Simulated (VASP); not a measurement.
# PrAl (Fm-3m) in VASP: a series of runs, part 2 of 2

VASP 6.6.1. Earlier steps stand in the parts before.

## (4) Relaxation of cell and atoms, PBE

Contents of INCAR:

```
SYSTEM = PrAl
PREC = Accurate ; ENCUT = 500
EDIFF = 1E-7 ; ISMEAR = 0
SIGMA = 0.1 ; LREAL = .False.
LASPH = .True. ; NELM = 200
ALGO = Normal ; ISIF = 3
LWAVE = .False. ; LCHARG = .False.
GGA = PE ; IBRION = 2
NSW = 90 ; EDIFFG = -0.04
GGA_COMPAT = .False. ; NELMIN = 4
LMAXMIX = 6
```

Contents of KPOINTS:

```
Automatic mesh
0
Gamma
  6 6 6
  0 0 0
```

Contents of POSCAR:

```
PrAl
1.0
    0.0000000000      3.0194189800      3.0194189800
    3.0194189800      0.0000000000      3.0194189800
    3.0194189800      3.0194189800      0.0000000000
Pr Al
1 1
Direct
    0.0000000000      0.0000000000      0.0000000000
    0.5000000000      0.5000000000      0.5000000000
```

Potentials or basis: VASP PAW PBE potentials, release 64 (Pr_3, Al), 4f in core.

Command:

```sh
cat potpaw_PBE.64/Pr_3/POTCAR potpaw_PBE.64/Al/POTCAR > POTCAR
mpirun -np 1 vasp_std > vasp.out
```

OUTCAR:

```text
SYSTEM = PrAl
   PREC = Accurate
   ENCUT = 500
   EDIFF = 1E-7
   ISMEAR = 0
   LREAL = .False.
   LASPH = .True.
   NELM = 200
   ISIF = 3
   GGA = PE
   IBRION = 2
   NSW = 90
   EDIFFG = -0.04
   NELMIN = 4

 ion  position               nearest neighbor table
   1  0.000  0.000  0.000-   2 3.02   2 3.02   2 3.02   2 3.02   2 3.02   2 3.02
   2  0.500  0.500  0.500-   1 3.02   1 3.02   1 3.02   1 3.02   1 3.02   1 3.02

  LATTYP: Found a face centered cubic cell.
 ALAT       =     6.0388379600

  Lattice vectors:

 A1 = (   0.0000000000,   3.0194189800,   3.0194189800)
 A2 = (   3.0194189800,   0.0000000000,   3.0194189800)
 A3 = (   3.0194189800,   3.0194189800,   0.0000000000)

Analysis of symmetry for initial positions (statically):
=====================================================================
 Subroutine PRICEL returns:
 Original cell was already a primitive cell.

 Routine SETGRP: Setting up the symmetry group for a
 face centered cubic supercell.

 Subroutine GETGRP returns: Found 48 space group operations
 (whereof 48 operations were pure point group operations)
 out of a pool of 48 trial point group operations.

The static configuration has the point symmetry O_h .

Analysis of symmetry for dynamics (positions and initial velocities):
=====================================================================
[... 158 lines left out ...]
  Total        2.1772350      2.1772350      2.1772350      0.0000000      0.0000000     -0.0000000
  in kB       63.3600852     63.3600852     63.3600852      0.0000000      0.0000000     -0.0000000
  external PRESSURE =      63.3600852 kB  Pullay stress =       0.0000000 kB
[... 23 lines left out ...]
--------------------------------------- Ionic step        2  -------------------------------------------

 number of electron      14.0000000 magnetization

 E-fermi :   2.9365     XC(G=0):  -9.0203

 val. band max:        2.9292437305   @ k =   0.5000   0.1667   0.0000
 cond. band min:       2.9746946371   @ k =  -0.3333   0.5000   0.1667
 fundamental gap:      0.0454509065
 Fermi energy:         2.9365446469

 k-point     1 :       0.0000    0.0000    0.0000
  band No.  band energies     occupation
      1     -33.1491      2.00000
      2     -15.0283      2.00000
      3     -15.0283      2.00000
      4     -15.0283      2.00000
      5      -2.8876      2.00000
      6       4.1756      0.00000
      7       4.1756      0.00000
      8       4.1756      0.00000
      9       4.7915      0.00000
     10       4.7915      0.00000
     11       6.1072      0.00000
[... 243 lines left out ...]
--------------------------------------- Ionic step        3  -------------------------------------------

 number of electron      14.0000000 magnetization

 Free energy of the ion-electron system (eV)
  ---------------------------------------------------
  ext. energy  EPLUGINS =         0.00000000
  ---------------------------------------------------
  free energy    TOTEN  =        -8.30786916 eV

  energy without entropy =       -8.28139138  energy(sigma->0) =       -8.29463027

 E-fermi :   3.1294     XC(G=0):  -9.1608

 val. band max:        3.1238391772   @ k =   0.5000   0.1667   0.0000
 cond. band min:       3.1875275588   @ k =  -0.3333   0.3333   0.1667
 fundamental gap:      0.0636883816
 Fermi energy:         3.1294284237

 k-point     1 :       0.0000    0.0000    0.0000
  band No.  band energies     occupation
      1     -32.8210      2.00000
      2     -14.7067      2.00000
      3     -14.7067      2.00000
      4     -14.7067      2.00000
      5      -2.7668      2.00000
      6       4.3815      0.00000
      7       4.3815      0.00000
      8       4.3815      0.00000
      9       5.0388      0.00000
     10       5.0388      0.00000
     11       6.4145      0.00000
[... 237 lines left out ...]
  FREE ENERGIE OF THE ION-ELECTRON SYSTEM (eV)
  ---------------------------------------------------
  free  energy   TOTEN  =        -8.3078691578 eV

  energy  without entropy=       -8.2813913841  energy(sigma->0) =       -8.29463027

 reached required accuracy - stopping structural energy minimisation
```

CONTCAR:

```text
PrAl
   1.00000000000000
    -0.0000000000000000    3.1386468843204787    3.1386468843204787
     3.1386468843204787    0.0000000000000000    3.1386468843204787
     3.1386468843204787    3.1386468843204787    0.0000000000000000
  Pr              Al
     1     1
Direct
     0.0000000000000000    0.0000000000000000    0.0000000000000000
     0.5000000000000000    0.5000000000000000    0.5000000000000000

  0.00000000E+00  0.00000000E+00  0.00000000E+00
  0.00000000E+00  0.00000000E+00  0.00000000E+00
```

Run time: 56 s. Hardware: 1 thread of Intel Xeon 8259CL, shared host; peak memory 0.19 GiB.

What came out:

```yaml
Free_energy: -8.3079 eV
Relaxed_volume: 30.92 Å³/atom
Relaxed_cell: a = 4.439 Å, b = 4.439 Å, c = 4.439 Å, α = 60.00°, β = 60.00°, γ = 60.00°
Space_group_after_relaxing_to_0.1_Å: Fm-3m (No. 225)
Energy_gained_by_relaxing: 61.0 meV/atom
Ionic_steps: 3
Pressure_after_relaxing: 0.0 GPa
Band_gap_on_the_k_mesh: zero (bands 7 and 8 overlap by 1.59 eV)
```

The path:
```csv
step,energy change (eV),largest force (eV/Å),pressure (GPa),volume (Å³)
1,0.0000,0.0000,6.34,55.06
2,-0.1112,0.0000,-1.45,64.19
3,-0.1221,0.0000,0.03,61.84
```

Final structure:
```
Pr Al
1.0
     0.00000    3.13865    3.13865
     3.13865    0.00000    3.13865
     3.13865    3.13865    0.00000
Pr Al
1 1
Cartesian
  0.0000 0.0000 0.0000
  3.1386 3.1386 3.1386
```

Levels at points of the mesh, in eV from the Fermi level:
```
           k point  band 4  band 5  band 6  band 7  band 8  band 9  band 10  band 11
(0.00, 0.00, 0.00)  -17.84   -5.90    1.25    1.25    1.25    1.91     1.91     3.29
(0.50, 0.00, 0.00)  -17.87   -3.44   -2.40   -0.33   -0.33    3.62     3.62     4.40
(0.50, 0.50, 0.00)  -17.92   -4.51   -0.37   -0.35    1.91    1.91     2.90     4.29
```

Caveat: spin-orbit coupling is left out, which moves the levels of the heavy elements; the 4f electrons are frozen in the core, so they carry no moment and show no levels.

## (5) Summary

```tsv
task	cell	gap on the mesh (eV)	pressure (GPa)
single point	a = 4.270 Å, angles 60.0°, 2 atoms	none	6.3
single point	a = 4.442 Å, angles 60.0°, 2 atoms	none	-0.1
relaxation of cell and atoms	relaxed from a = 4.270 Å, angles 60.0°, 2 atoms	none	0.0
```

Alike in all rows: level PBE; potentials or basis VASP PAW PBE potentials, release 64 (Pr_3, Al), 4f in core; no spin polarisation; k mesh 6 × 6 × 6; cutoff (eV) 500; smearing gaussian 0.1 eV.

Caveats: spin-orbit coupling is left out, which moves the levels of the heavy elements; the 4f electrons are frozen in the core, so they carry no moment and show no levels; the cell stands under pressure (at least some runs).

Total energies depend on the potentials used, so only differences within one code and one set of settings carry meaning.

The gap in the log of VASP goes by the Fermi energy; the results here count the filled bands.